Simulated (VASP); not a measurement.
# NdCoO3 (Pm-3m) in VASP: reference runs, part 2 of 2

VASP 6.6.1. Earlier steps stand in the parts before.

## Step 3: Single point, PBE, collinear spin, ferromagnetic start

The input, INCAR:

```
ALGO     = Normal         # electronic algorithm
EDIFF    = 1E-7           # SCF threshold, eV
ENCUT    = 520            # plane-wave cutoff, eV
GGA      = PE             # functional
ISIF     = 2              # what is computed and relaxed
ISMEAR   = -1             # smearing method
ISPIN    = 2              # spin polarisation
LASPH    = True           # aspherical terms in the spheres
LCHARG   = False          # write CHGCAR
LMAXMIX  = 6              # l up to which the mixer works
LORBIT   = 11             # projections on sites
LREAL    = False          # projectors in reciprocal space
LWAVE    = False          # write WAVECAR
MAGMOM   = 3 2 0 0 0      # initial moments
NBANDS   = 32             # bands
NELM     = 150            # most SCF steps
PREC     = Accurate       # precision mode
SIGMA    = 0.05           # smearing width, eV
```

The input, KPOINTS:

```
k-points
0
Gamma
  7 7 7
```

The input, POSCAR:

```
NdCoO3
1.0
    3.7700000000      0.0000000000      0.0000000000
    0.0000000000      3.7700000000      0.0000000000
    0.0000000000      0.0000000000      3.7700000000
Nd Co O
1 1 3
Direct
    0.0000000000      0.0000000000      0.0000000000
    0.5000000000      0.5000000000      0.5000000000
    0.5000000000      0.0000000000      0.5000000000
    0.0000000000      0.5000000000      0.5000000000
    0.5000000000      0.5000000000      0.0000000000
```

Potentials or basis: VASP PAW PBE potentials, release 64 (Nd, Co, O).

Command:

```bash
cat potpaw_PBE.64/Nd/POTCAR potpaw_PBE.64/Co/POTCAR potpaw_PBE.64/O/POTCAR > POTCAR
mpirun -np 1 vasp_std > vasp.out
```

OUTCAR:

```text
EDIFF = 1E-7
   ENCUT = 520
   GGA = PE
   ISIF = 2
   ISMEAR = -1
   ISPIN = 2
   LASPH = True
   LORBIT = 11
   LREAL = False
   NELM = 150
   PREC = Accurate

 ion  position               nearest neighbor table
   1  0.000  0.000  0.000-   3 2.67   4 2.67   5 2.67   3 2.67   4 2.67   4 2.67   5 2.67   4 2.67
                             3 2.67   5 2.67   3 2.67   5 2.67   2 3.26   2 3.26   2 3.26   2 3.26
   2  0.500  0.500  0.500-   3 1.89   4 1.89   5 1.89   5 1.89   3 1.89   4 1.89   1 3.26   1 3.26
                             1 3.26   1 3.26   1 3.26   1 3.26   1 3.26   1 3.26
   3  0.500  0.000  0.500-   2 1.89   2 1.89   1 2.67   1 2.67   1 2.67   1 2.67
   4  0.000  0.500  0.500-   2 1.89   2 1.89   1 2.67   1 2.67   1 2.67   1 2.67
   5  0.500  0.500  0.000-   2 1.89   2 1.89   1 2.67   1 2.67   1 2.67   1 2.67

  LATTYP: Found a simple cubic cell.
 ALAT       =     3.7700000000

  Lattice vectors:

 A1 = (   3.7700000000,   0.0000000000,   0.0000000000)
 A2 = (   0.0000000000,   3.7700000000,   0.0000000000)
 A3 = (   0.0000000000,   0.0000000000,   3.7700000000)

Analysis of symmetry for initial positions (statically):
=====================================================================
 Subroutine PRICEL returns:
 Original cell was already a primitive cell.

 Routine SETGRP: Setting up the symmetry group for a
 simple cubic supercell.

 Subroutine GETGRP returns: Found 48 space group operations
 (whereof 48 operations were pure point group operations)
 out of a pool of 48 trial point group operations.

The static configuration has the point symmetry O_h .

Analysis of symmetry for dynamics (positions and initial velocities):
=====================================================================
 Subroutine PRICEL returns:
 Original cell was already a primitive cell.

 Routine SETGRP: Setting up the symmetry group for a
 simple cubic supercell.

 Subroutine GETGRP returns: Found 48 space group operations
 (whereof 48 operations were pure point group operations)
 out of a pool of 48 trial point group operations.

The dynamic configuration has the point symmetry O_h .

Analysis of structural, dynamic, and magnetic symmetry:
=====================================================================
 Subroutine PRICEL returns:
 Original cell was already a primitive cell.

 Routine SETGRP: Setting up the symmetry group for a
 simple cubic supercell.

 Subroutine GETGRP returns: Found 48 space group operations
 (whereof 48 operations were pure point group operations)
 out of a pool of 48 trial point group operations.

The overall configuration has the point symmetry O_h .

 Subroutine INISYM returns: Found 48 space group operations
 (whereof 48 operations are pure point group operations),
 and found     1 'primitive' translations

----------------------------------------------------------------------------------------

                                     Primitive cell

  volume of cell :      53.5826

  direct lattice vectors                    reciprocal lattice vectors
     3.770000000  0.000000000  0.000000000     0.265251989  0.000000000  0.000000000
     0.000000000  3.770000000  0.000000000     0.000000000  0.265251989  0.000000000
     0.000000000  0.000000000  3.770000000     0.000000000  0.000000000  0.265251989

[... 89 lines left out ...]
   NFREE  =      0    steps in history (QN), initial steepest desc. (CG)
   ISIF   =      2    stress and relaxation
   ISYM   =      2    0-nonsym 1-usesym 2-fastsym
   POTIM  = 0.5000    time-step for ionic-motion
   TEBEG  =    0.0;   TEEND  =   0.0 temperature during run
   PSTRESS=    0.0 pullay stress
   NELECT =      41.0000    total number of electrons
   NUPDOWN=      -1.0000    fix difference up-down
   EMIN   =  10.00;   EMAX   =-10.00  energy-range for DOS
   EFERMI =   0.00;   METHOD = LEGACY
   ISMEAR =    -1;   SIGMA  =   0.05  broadening in eV -4-tet -1-fermi 0-gaus
   EFERMI_NEDOS =   21; number of points for ismear=-14 and -15
   IALGO  =     38    algorithm
   IMIX   =      4    mixing-type and parameters
     AMIX     =   0.40;   BMIX     =  1.00
     AMIX_MAG =   1.60;   BMIX_MAG =  1.00
  volume/ion in A,a.u.               =      10.72        72.32
  Fermi-wavevector in a.u.,A,eV,Ry     =   1.497366  2.829612 30.505708  2.242106
  Thomas-Fermi vector in A             =   2.609264
   LORBIT       =     11    0 simple, 1 ext, 2 COOP (PROOUT), +10 PAW based schemes
   GGA     = PE    functional components
   LHFCALC =     F    Hartree Fock is set to
   AEXX    =    0.0000 exact exchange contribution
   IVDW    =     0    specifies the selected vdW correction
   LEPSILON=     F    determine dielectric tensor
   LRPA    =     F    only Hartree local field effects (RPA)
 spin polarized calculation
  energy-cutoff  :      520.00
  volume of cell :       53.58
 maximum number of plane-waves:      1451
   NGX = 15   NGY = 15   NGZ = 15

 number of electron      40.9999986 magnetization       3.3106419

 Free energy of the ion-electron system (eV)
  ---------------------------------------------------
  ext. energy  EPLUGINS =         0.00000000
  ---------------------------------------------------
  free energy    TOTEN  =       -38.81271704 eV

  energy without entropy =      -38.71096565  energy(sigma->0) =      -38.76184134

 E-fermi :   6.8948     XC(G=0): -12.3178

 val. band max:        6.8913456179   @ k =   0.4286   0.2857   0.1429
 cond. band min:       6.8960697789   @ k =   0.4286   0.4286   0.1429
 fundamental gap:      0.0047241610
 Fermi energy:         6.8947994940

 spin component 1

 k-point     1 :       0.0000    0.0000    0.0000
  band No.  band energies     occupation
      1     -29.9208      1.00000
      2     -12.5799      1.00000
      3     -10.8942      1.00000
      4     -10.8942      1.00000
      5     -10.8942      1.00000
      6     -10.8701      1.00000
[... 689 lines left out ...]
     31      11.6428      0.00000
     32      13.6826      0.00000
 Fermi energy:         6.8947994940

 spin component 2

 k-point     1 :       0.0000    0.0000    0.0000
  band No.  band energies     occupation
      1     -28.5276      1.00000
      2     -12.6106      1.00000
      3     -10.9295      1.00000
      4     -10.9295      1.00000
      5      -9.8821      1.00000
      6      -9.8821      1.00000
[... 689 lines left out ...]
     31      12.0779      0.00000
     32      14.3105      0.00000

------------------------ aborting loop because EDIFF is reached ----------------------------------------

  FORCE on cell =-STRESS in cart. coord.  units (eV):
  Direction    XX          YY          ZZ          XY          YZ          ZX
  --------------------------------------------------------------------------------------
  -------------------------------------------------------------------------------------
  Total        0.0178244      0.0178244      0.0178244     -0.0000000      0.0000000      0.0000000
  in kB        0.5329691      0.5329691      0.5329691     -0.0000000      0.0000000      0.0000000
  external PRESSURE =       0.5329691 kB  Pullay stress =       0.0000000 kB

 VOLUME and BASIS-vectors are now :
 -----------------------------------------------------------------------------
  energy-cutoff  :      520.00
  volume of cell :       53.58
      direct lattice vectors                 reciprocal lattice vectors
     3.770000000  0.000000000  0.000000000     0.265251989  0.000000000  0.000000000
     0.000000000  3.770000000  0.000000000     0.000000000  0.265251989  0.000000000
     0.000000000  0.000000000  3.770000000     0.000000000  0.000000000  0.265251989

 POSITION                                       TOTAL-FORCE (eV/Angst)
 -----------------------------------------------------------------------------------
      0.00000      0.00000      0.00000         0.000000      0.000000      0.000000
      1.88500      1.88500      1.88500         0.000000      0.000000      0.000000
      1.88500      0.00000      1.88500         0.000000      0.000000      0.000000
      0.00000      1.88500      1.88500         0.000000      0.000000      0.000000
      1.88500      1.88500      0.00000         0.000000      0.000000      0.000000
 -----------------------------------------------------------------------------------
    total drift:                                0.000000      0.000000      0.000000

  FREE ENERGIE OF THE ION-ELECTRON SYSTEM (eV)
  ---------------------------------------------------
  free  energy   TOTEN  =       -38.8127170382 eV

  energy  without entropy=      -38.7109656466  energy(sigma->0) =      -38.76184134

 total charge

# of ion       s       p       d       f       tot
--------------------------------------------------
    1        1.969   5.441   0.374   3.177  10.961
    2        0.423   0.684   7.323   0.000   8.430
    3        1.561   3.453   0.000   0.000   5.013
    4        1.561   3.453   0.000   0.000   5.013
    5        1.561   3.453   0.000   0.000   5.013
--------------------------------------------------
tot          7.074  16.483   7.697   3.177  34.431

 magnetization (x)

# of ion       s       p       d       f       tot
--------------------------------------------------
    1       -0.015  -0.116   0.024   2.985   2.877
    2        0.005   0.001   0.300   0.000   0.306
    3        0.001  -0.043   0.000   0.000  -0.042
    4        0.001  -0.043   0.000   0.000  -0.042
    5        0.001  -0.043   0.000   0.000  -0.042
--------------------------------------------------
tot         -0.007  -0.245   0.324   2.985   3.057
```

Wall time 83 s (1 thread of AMD EPYC 9R45 (Zen 5), shared host); peak memory 0.19 GiB.

What came out:

```yaml
Free_energy: -38.8127 eV
Pressure: 0.1 GPa
Band_gap_on_the_k_mesh: none (metal or under the smearing width)
Net_moment: 3.31 μB per cell
Site_moments: Nd +2.88; Co +0.31; O -0.04 μB
Valence_electrons_inside_the_program's_atomic_spheres: Nd 10.96; Co 8.43; O 5.01
```

Caveat: the magnetic or orbital state may not be the lowest; spin-orbit coupling is left out, which moves the levels of the heavy elements; a cell with one magnetic atom can't hold antiferromagnetic order, which such compounds often take; without U or exact exchange the f levels are misplaced, which can shift volumes. The state reached can hang on the start; a lower one may exist.
